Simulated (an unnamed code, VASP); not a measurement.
# Ga2CoO4: VASP beside the unnamed code, part 2 of 2

Aim: how closely do two programs agree when they are given the same cell, functional and k mesh? The two relaxations start from unlike cells of this crystal (the structure described is the unnamed code's start), so only their ends are compared.

VASP 6.6.1 and the unnamed code.

So far: The structure; the unnamed code: relaxation of cell and atoms, BLYP.

In doubt: warnings of the run leave room for a lower electronic state (step 2), so energies may not be the lowest and differences between runs may mislead.

## (3) VASP: relaxation of cell and atoms, BLYP

Level of this step: BLYP, spin-polarised from a ferromagnetic start; plane waves and PAW (Ga_d, Co, O) (VASP).

Its own start cell and the same functional (in two slightly different forms), mesh and smearing now go to VASP, with its own data sets.

Lines of VASP's logs that name or quote its potential files are left out.

INCAR

```
SYSTEM = Ga2CoO4
PREC = Accurate
ENCUT = 600
EDIFF = 1E-07
NELM = 200
ISMEAR = 0
SIGMA = 0.02
LREAL = .FALSE.
ALGO = Normal
GGA = B5
ALDAX = 1
AGGAX = 1
AGGAC = 1
ALDAC = 0
NBANDS = 84
ISPIN = 2
MAGMOM = 0.01 0.01 0.01 0.01 2.39 2.39 0.07 0.07 0.07 0.07 0.07 0.07 0.07 0.07
LASPH = .TRUE.
LMAXMIX = 4
LORBIT = 11
LWAVE = .FALSE.
LCHARG = .FALSE.
ISIF = 3
IBRION = 2
NSW = 80
EDIFFG = -0.005
GGA_COMPAT = .FALSE.
NELMIN = 4
KPAR = 4
```

POSCAR

```
Ga2CoO4
1.0
    0.0000000000      4.2730287243      4.2730287243
    4.2730287243      0.0000000000      4.2730287243
    4.2730287243      4.2730287243      0.0000000000
Ga Co O
4 2 8
Direct
    0.1250000000      0.6250000000      0.6250000000
    0.6250000000      0.6250000000      0.6250000000
    0.6250000000      0.1250000000      0.6250000000
    0.6250000000      0.6250000000      0.1250000000
    0.2500000000      0.2500000000      0.2500000000
    0.0000000000      0.0000000000      0.0000000000
    0.8636726292      0.4089821122      0.8636726292
    0.3863273708      0.3863273708      0.3863273708
    0.8410178878      0.3863273708      0.3863273708
    0.3863273708      0.3863273708      0.8410178878
    0.8636726292      0.8636726292      0.4089821122
    0.4089821122      0.8636726292      0.8636726292
    0.3863273708      0.8410178878      0.3863273708
    0.8636726292      0.8636726292      0.8636726292
```

KPOINTS

```
Automatic mesh
0
Gamma
6 6 6
0 0 0
```

Potentials, in the order of the species: Ga_d, Co and O (PBE family, release 64).

Launch:

```console
> mpirun -np 4 vasp_std
```

Numbers of over 12 decimals in the logs are rounded to 6 here.

Log:

```text
[banner, memory and clock lines left out]
running    4 mpi-ranks, on    1 nodes
 distrk:  each k-point on    1 cores,    4 groups
 distr:  one band on    1 cores,    1 groups

 POSCAR found type information on POSCAR GaCoO
 POSCAR found :  3 types and      14 ions
|                                                                             |
|               ----> ADVICE to this user running VASP <----                  |
|                                                                             |
|     You enforced a specific xc type in the INCAR file but a different       |
|     [... a line on the potential file left out ...]
|     I HOPE YOU KNOW WHAT YOU ARE DOING!                                     |
|                                                                             |

 LDA part: xc-table for (Slater(with rela. corr.)+VWN5), standard interpolation
 POSCAR, INCAR and KPOINTS ok, starting setup
 FFT: planning ... GRIDC
 FFT: planning ... GRID_SOFT
 FFT: planning ... GRID
 WAVECAR not read
 entering main loop
       N       E                     dE             d eps       ncg     rms          rms(c)
DAV:   1     0.175919461535E+04    0.17592E+04   -0.52066E+04  6328   0.255E+03
DAV:   2     0.351861861224E+03   -0.14073E+04   -0.12503E+04  5384   0.746E+02
DAV:   3    -0.484518152858E+02   -0.40031E+03   -0.37163E+03  6020   0.272E+02
DAV:   4    -0.963281719088E+02   -0.47876E+02   -0.45800E+02  6616   0.943E+01
DAV:   5    -0.987141330598E+02   -0.23860E+01   -0.23501E+01  7268   0.226E+01    0.376E+01
DAV:   6    -0.109170698237E+03   -0.10457E+02   -0.17616E+02  8368   0.868E+01    0.811E+01
DAV:   7    -0.788722374304E+02    0.30298E+02   -0.56701E+01  7296   0.883E+01    0.989E+00
DAV:   8    -0.807029287109E+02   -0.18307E+01   -0.12030E+01  6696   0.160E+01    0.615E+00
DAV:   9    -0.808112996856E+02   -0.10837E+00   -0.67341E-01  7504   0.571E+00    0.260E+00
DAV:  10    -0.808139692539E+02   -0.26696E-02   -0.14049E-01  7812   0.237E+00    0.106E+00
DAV:  11    -0.808189339449E+02   -0.49647E-02   -0.28803E-02  6584   0.108E+00    0.430E-01
DAV:  12    -0.808205444433E+02   -0.16105E-02   -0.33331E-03  8472   0.341E-01    0.169E-01
DAV:  13    -0.808206075390E+02   -0.63096E-04   -0.68821E-04  8240   0.278E-01    0.924E-02
DAV:  14    -0.808206993525E+02   -0.91813E-04   -0.27850E-04  6472   0.109E-01    0.306E-02
DAV:  15    -0.808207111999E+02   -0.11847E-04   -0.35587E-05  7020   0.325E-02    0.205E-02
DAV:  16    -0.808207115581E+02   -0.35820E-06   -0.45473E-06  7220   0.208E-02    0.688E-03
DAV:  17    -0.808207118527E+02   -0.29458E-06   -0.24119E-06  6932   0.915E-03    0.236E-03
DAV:  18    -0.808207118380E+02    0.14667E-07   -0.23958E-07  4904   0.254E-03
   1 F= -.80820712E+02 E0= -.80820712E+02  d E =-.808207E+02  mag=     6.0000
 curvature:   0.00 expect dE= 0.000E+00 dE for cont linesearch  0.000E+00
 trial: gam= 0.00000 g(F)=  0.202E-07 g(S)=  0.189E-03 ort = 0.000E+00 (trialstep = 0.100E+01)
 search vector abs. value=  0.189E-03
 bond charge predicted
       N       E                     dE             d eps       ncg     rms          rms(c)
DAV:   1    -0.808224839030E+02   -0.17721E-02   -0.29681E-02  7624   0.142E+00    0.288E-01
DAV:   2    -0.808210112545E+02    0.14726E-02   -0.36108E-03  7472   0.487E-01    0.143E-01
DAV:   3    -0.808207702608E+02    0.24099E-03   -0.38174E-04  8492   0.212E-01    0.944E-02
DAV:   4    -0.808207280180E+02    0.42243E-04   -0.64235E-05  8236   0.716E-02    0.298E-02
DAV:   5    -0.808207047667E+02    0.23251E-04   -0.17329E-05  8612   0.339E-02    0.808E-03
DAV:   6    -0.808207039216E+02    0.84505E-06   -0.76293E-06  6632   0.224E-02    0.428E-03
DAV:   7    -0.808207037430E+02    0.17863E-06   -0.12047E-06  6484   0.615E-03    0.156E-03
DAV:   8    -0.808207037610E+02   -0.17957E-07   -0.80527E-08  3320   0.188E-03
   2 F= -.80820704E+02 E0= -.80820704E+02  d E =0.807704E-05  mag=     6.0000
 trial-energy change:    0.000008  1 .order   -0.000023   -0.000189    0.000144
 step:   0.4324(harm=  0.5676)  dis= 0.00000  next Energy=   -80.820750 (dE=-0.385E-04)
 bond charge predicted
       N       E                     dE             d eps       ncg     rms          rms(c)
DAV:   1    -0.808213086632E+02   -0.60492E-03   -0.95625E-03  7568   0.805E-01    0.163E-01
DAV:   2    -0.808208429677E+02    0.46570E-03   -0.11585E-03  7408   0.276E-01    0.812E-02
DAV:   3    -0.808207686093E+02    0.74358E-04   -0.12434E-04  8456   0.120E-01    0.537E-02
DAV:   4    -0.808207547584E+02    0.13851E-04   -0.20781E-05  8196   0.408E-02    0.169E-02
DAV:   5    -0.808207465885E+02    0.81699E-05   -0.56222E-06  8596   0.193E-02    0.461E-03
DAV:   6    -0.808207461939E+02    0.39456E-06   -0.24734E-06  6608   0.127E-02    0.243E-03
DAV:   7    -0.808207460837E+02    0.11021E-06   -0.37907E-07  4696   0.350E-03    0.878E-04
DAV:   8    -0.808207460385E+02    0.45231E-07   -0.32457E-08  3164   0.122E-03
   3 F= -.80820746E+02 E0= -.80820746E+02  d E =-.342005E-04  mag=     6.0000
 curvature:  -0.26 expect dE=-0.477E-05 dE for cont linesearch -0.423E-05
 trial: gam=-0.19690 g(F)=  0.224E-05 g(S)=  0.164E-04 ort = 0.560E-04 (trialstep = 0.886E+00)
 search vector abs. value=  0.395E-05
 reached required accuracy - stopping structural energy minimisation
```

Hardware: 4 MPI ranks of AMD EPYC 9R45 (Zen 5), shared host.

OUTCAR, selected parts (step 3):

```text
ion  position               nearest neighbor table
   1  0.125  0.625  0.625-   8 2.04  14 2.04  10 2.04  11 2.04  13 2.04   7 2.04
   2  0.625  0.625  0.625-   7 2.04   9 2.04  10 2.04  11 2.04  12 2.04  13 2.04
   3  0.625  0.125  0.625-   8 2.04  14 2.04  10 2.04  11 2.04  12 2.04   9 2.04
   4  0.625  0.625  0.125-   8 2.04  14 2.04   9 2.04  12 2.04  13 2.04   7 2.04
   5  0.250  0.250  0.250-   9 2.02  10 2.02  13 2.02   8 2.02
   6  0.000  0.000  0.000-   7 2.02  11 2.02  12 2.02  14 2.02
   7  0.864  0.409  0.864-   6 2.02   2 2.04   4 2.04   1 2.04
   8  0.386  0.386  0.386-   5 2.02   3 2.04   4 2.04   1 2.04
   9  0.841  0.386  0.386-   5 2.02   2 2.04   4 2.04   3 2.04
  10  0.386  0.386  0.841-   5 2.02   2 2.04   3 2.04   1 2.04
  11  0.864  0.864  0.409-   6 2.02   2 2.04   3 2.04   1 2.04
  12  0.409  0.864  0.864-   6 2.02   2 2.04   4 2.04   3 2.04
  13  0.386  0.841  0.386-   5 2.02   2 2.04   4 2.04   1 2.04
  14  0.864  0.864  0.864-   6 2.02   3 2.04   4 2.04   1 2.04

  LATTYP: Found a face centered cubic cell.
 ALAT       =     8.5460574486

 Subroutine GETGRP returns: Found 48 space group operations
 (whereof 24 operations were pure point group operations)

The static configuration has the point symmetry T_d .
 The point group associated with its full space group is O_h .

 Found     16 irreducible k-points:

   k-points           NKPTS =     16   k-points in BZ     NKDIM =     16   number of bands    NBANDS=     84

   dimension x,y,z NGX =    48 NGY =   48 NGZ =   48
   dimension x,y,z NGXF=    96 NGYF=   96 NGZF=   96

   ENCUT  =  600.0 eV  44.10 Ry    6.64 a.u.  12.07 12.07 12.07*2*pi/ulx,y,z

   NELECT =     118.0000    total number of electrons

 k-points in reciprocal lattice and weights: Automatic mesh
   0.00000000  0.00000000  0.00000000       0.005
   0.16666667  0.00000000  0.00000000       0.037
   0.33333333  0.00000000  0.00000000       0.037
   0.50000000  0.00000000  0.00000000       0.019
   0.16666667  0.16666667  0.00000000       0.028
   0.33333333  0.16666667  0.00000000       0.111
   0.50000000  0.16666667  0.00000000       0.111
  -0.33333333  0.16666667  0.00000000       0.111
  -0.16666667  0.16666667  0.00000000       0.056
[...]
-0.33333333  0.33333333  0.16666667       0.111
  -0.33333333  0.50000000  0.16666667       0.056

 average (electrostatic) potential at core
       1 -64.4727       2 -64.4727       3 -64.4727       4 -64.4727       5 -83.0877
       6 -83.0877       7 -69.9712       8 -69.9712       9 -69.9712      10 -69.9712
      11 -69.9712      12 -69.9712      13 -69.9712      14 -69.9712

 E-fermi :   5.6287

 spin component 1
 k-point     1 :       0.0000    0.0000    0.0000
  band No.  band energies     occupation
    ...
     58       4.4403      1.00000
     59       4.4403      1.00000
     60       4.6357      1.00000
     61       4.6357      1.00000
     62       4.6357      1.00000
     63       6.2563      0.00000
     64       9.6245      0.00000
     65       9.6245      0.00000
     66       9.6245      0.00000
     67      11.2255      0.00000
    ...

 k-point     2 :       0.1667    0.0000    0.0000
  band No.  band energies     occupation
    ...
     58       4.3702      1.00000
     59       4.4374      1.00000
     60       4.4374      1.00000
     61       4.6309      1.00000
     62       4.6309      1.00000
     63       6.8291      0.00000
     64       9.8153      0.00000
     65       9.8244      0.00000
     66       9.8244      0.00000
     67      10.9446      0.00000
    ...

 k-point     3 :       0.3333    0.0000    0.0000
  band No.  band energies     occupation
    ...
     58       4.2690      1.00000
     59       4.4206      1.00000
     60       4.4206      1.00000
     61       4.6236      1.00000
     62       4.6236      1.00000
     63       7.8944      0.00000
     64       9.9919      0.00000
     65      10.2677      0.00000
     66      10.2677      0.00000
     67      10.5418      0.00000
    ...

 k-point     4 :       0.5000    0.0000    0.0000
  band No.  band energies     occupation
    ...
     58       4.2329      1.00000
     59       4.4047      1.00000
     60       4.4047      1.00000
     61       4.6210      1.00000
     62       4.6210      1.00000
     63       8.7501      0.00000
     64       9.3890      0.00000
     65      10.5240      0.00000
     66      10.5240      0.00000
     67      10.8136      0.00000
    ...

 k-point     5 :       0.1667    0.1667    0.0000
  band No.  band energies     occupation
    ...
     58       4.4054      1.00000
     59       4.4054      1.00000
     60       4.4188      1.00000
     61       4.5830      1.00000
     62       4.5830      1.00000
     63       7.0034      0.00000
     64       9.7558      0.00000
     65       9.9430      0.00000
     66       9.9430      0.00000
     67      11.2867      0.00000
    ...

 k-point     6 :       0.3333    0.1667    0.0000
  band No.  band energies     occupation
    ...
     58       4.3341      1.00000
     59       4.4213      1.00000
     60       4.4299      1.00000
     61       4.5239      1.00000
     62       4.5745      1.00000
     63       7.8464      0.00000
     64       9.9825      0.00000
     65      10.2758      0.00000
     66      10.3220      0.00000
     67      10.8604      0.00000
    ...

  Total       -0.0398272     -0.0398272     -0.0398272     -0.0000000     -0.0000000      0.0000000
  in kB       -0.4091818     -0.4091818     -0.4091818     -0.0000000     -0.0000000      0.0000000
  external PRESSURE =      -0.4091818 kB  Pullay stress =       0.0000000 kB

  energy-cutoff  :      600.00
  volume of cell :      155.95
      direct lattice vectors                 reciprocal lattice vectors
     0.000000000  4.272166763  4.272166763    -0.117036630  0.117036630  0.117036630
     4.272166763 -0.000000000  4.272166763     0.117036630 -0.117036630  0.117036630
     4.272166763  4.272166763 -0.000000000     0.117036630  0.117036630 -0.117036630

 POSITION                                       TOTAL-FORCE (eV/Angst)
 -----------------------------------------------------------------------------------
      5.34021      3.20413      3.20413         0.000000      0.000000      0.000000
      5.34021      5.34021      5.34021         0.000000      0.000000      0.000000
      3.20413      5.34021      3.20413         0.000000      0.000000      0.000000
      3.20413      3.20413      5.34021         0.000000      0.000000      0.000000
      2.13608      2.13608      2.13608         0.000000      0.000000      0.000000
      0.00000      0.00000      0.00000         0.000000      0.000000      0.000000
      5.43699      7.37951      5.43699        -0.001392      0.001392     -0.001392
      3.30091      3.30091      3.30091        -0.001392     -0.001392     -0.001392
      3.30091      5.24343      5.24343        -0.001392      0.001392      0.001392
      5.24343      5.24343      3.30091         0.001392      0.001392     -0.001392
      5.43699      5.43699      7.37951        -0.001392     -0.001392      0.001392
      7.37951      5.43699      5.43699         0.001392     -0.001392     -0.001392
      5.24343      3.30091      5.24343         0.001392     -0.001392      0.001392
      7.37951      7.37951      7.37951         0.001392      0.001392      0.001392
 -----------------------------------------------------------------------------------
    total drift:                               -0.000000     -0.000000      0.000000

  FREE ENERGIE OF THE ION-ELECTRON SYSTEM (eV)
  ---------------------------------------------------
  free  energy   TOTEN  =       -80.8207460385 eV

  energy  without entropy=      -80.8207460385  energy(sigma->0) =      -80.82074604

 reached required accuracy - stopping structural energy minimisation

 total charge
# of ion       s       p       d       tot
------------------------------------------
    1        0.675   0.655  10.201  11.530
    2        0.675   0.655  10.201  11.530
    3        0.675   0.655  10.201  11.530
    4        0.675   0.655  10.201  11.530
    5        0.308   0.354   7.117   7.778
    6        0.308   0.354   7.117   7.778
    7        1.547   3.472   0.000   5.019
    8        1.547   3.472   0.000   5.019
    9        1.547   3.472   0.000   5.019
   10        1.547   3.472   0.000   5.019
   11        1.547   3.472   0.000   5.019
   12        1.547   3.472   0.000   5.019
   13        1.547   3.472   0.000   5.019
   14        1.547   3.472   0.000   5.019
--------------------------------------------------
tot         15.694  31.099  55.035 101.828

 magnetization (x)
# of ion       s       p       d       tot
------------------------------------------
    1        0.003   0.005   0.004   0.012
    2        0.003   0.005   0.004   0.012
    3        0.003   0.005   0.004   0.012
    4        0.003   0.005   0.004   0.012
    5        0.010   0.043   2.497   2.550
    6        0.010   0.043   2.497   2.550
    7        0.006   0.065   0.000   0.070
    8        0.006   0.065   0.000   0.070
    9        0.006   0.065   0.000   0.070
   10        0.006   0.065   0.000   0.070
   11        0.006   0.065   0.000   0.070
   12        0.006   0.065   0.000   0.070
   13        0.006   0.065   0.000   0.070
   14        0.006   0.065   0.000   0.070
--------------------------------------------------
tot          0.079   0.624   5.009   5.712

[... 6 further parts left out ...]
```

CONTCAR:

```
Ga2CoO4
   1.00000000000000
     0.0000000000000000    4.2721667632193254    4.2721667632193254
     4.2721667632193254   -0.0000000000000000    4.2721667632193254
     4.2721667632193254    4.2721667632193254   -0.0000000000000000
  Ga              Co              O
     4     2     8
Direct
     0.1250000000000000    0.6250000000000000    0.6250000000000000
     0.6250000000000000    0.6250000000000000    0.6250000000000000
     0.6250000000000000    0.1250000000000000    0.6250000000000000
     0.6250000000000000    0.6250000000000000    0.1250000000000000
     0.2500000000000000    0.2500000000000000    0.2500000000000000
     0.0000000000000000    0.0000000000000000    0.0000000000000000
     0.8636729516805558    0.4089811447583432    0.8636729516805558
     0.3863270483194442    0.3863270483194442    0.3863270483194442
     0.8410188552416568    0.3863270483194442    0.3863270483194442
     0.3863270483194442    0.3863270483194442    0.8410188552416568
     0.8636729516805558    0.8636729516805558    0.4089811447583432
     0.4089811447583432    0.8636729516805558    0.8636729516805558
     0.3863270483194442    0.8410188552416568    0.3863270483194442
     0.8636729516805558    0.8636729516805558    0.8636729516805558
```

The magnetic state follows from one typed start and may not be the lowest. The gap is read on the k-mesh alone, so it is an upper bound where the band edges lie off the mesh. The PAW data sets were made with PBE, which is usual practice but a small mismatch for other functionals. The run keeps the 48 symmetry operations of its start, so it cannot find a distortion of lower symmetry.

## (4) Comparison

Known differences besides the potentials themselves: VASP starts from the moments at which the unnamed code ended; the data sets hold 134 valence electrons in the unnamed code (on its default PAW (the set named soft_2) files) and 118 in VASP; the cutoff is 420 eV in the unnamed code and 600 eV in VASP; the unnamed code makes its cores anew for this functional, VASP keeps those of its PBE data sets; VASP's log shows a relativistic correction to its local exchange, the unnamed code's none; site moments are counted in spheres of each program's own size. Total energies have different zeros and are not compared.

The two programs side by side:

| quantity | unnamed code | VASP | difference |
| --- | --- | --- | --- |
| volume (Å³) | 155.14 | 155.95 | -0.52 % |
| edge a after relaxation, in the typed setting (Å) | 6.031 | 6.042 | -0.17 % |
| total moment (μB) | 6.00 | 6.00 | 0.00 |
| moment on Co6 (μB) | 2.39 | 2.55 | -0.16 |
| moment on Co5 (μB) | 2.39 | 2.55 | -0.16 |
| moment on O8 (μB) | 0.07 | 0.07 | 0.00 |
| moment on O7 (μB) | 0.07 | 0.07 | 0.00 |
| moment on O12 (μB) | 0.07 | 0.07 | 0.00 |
| moment on O11 (μB) | 0.07 | 0.07 | 0.00 |
| moment on O10 (μB) | 0.07 | 0.07 | 0.00 |
| moment on O9 (μB) | 0.07 | 0.07 | 0.00 |

## (5) Results

- difference in volume (relaxation of cell and atoms, BLYP): -0.52 %

The difference in volume is -0.52 % (relaxation of cell and atoms, BLYP), within the 1.2 % picked in this series as the mark of a large difference, as far as the stopping tolerances let one tell. The data sets hold unlike numbers of valence electrons (134 in the unnamed code and 118 in VASP), so part of the differences may come from the potentials. 2 further pairs of this series are not shown here. Such differences can come from data sets, numerical settings and the points named under the comparisons, not from the functional's error against experiment.

[Lines on the potential files, build, host, timing and source positions are cut from VASP's logs without a mark.]

[Logs are printed without paths, hosts, clocks, repeated set-up lines and the standing remarks that a program may print on its own settings, such as how far it seeks lower states.]

[Hosts, paths, dates, database ids (printed as entryN), source tags and the programs' standing remarks are cut or masked in the printed files.]

[VASP runs that did not converge can be left out without a line of their own.]
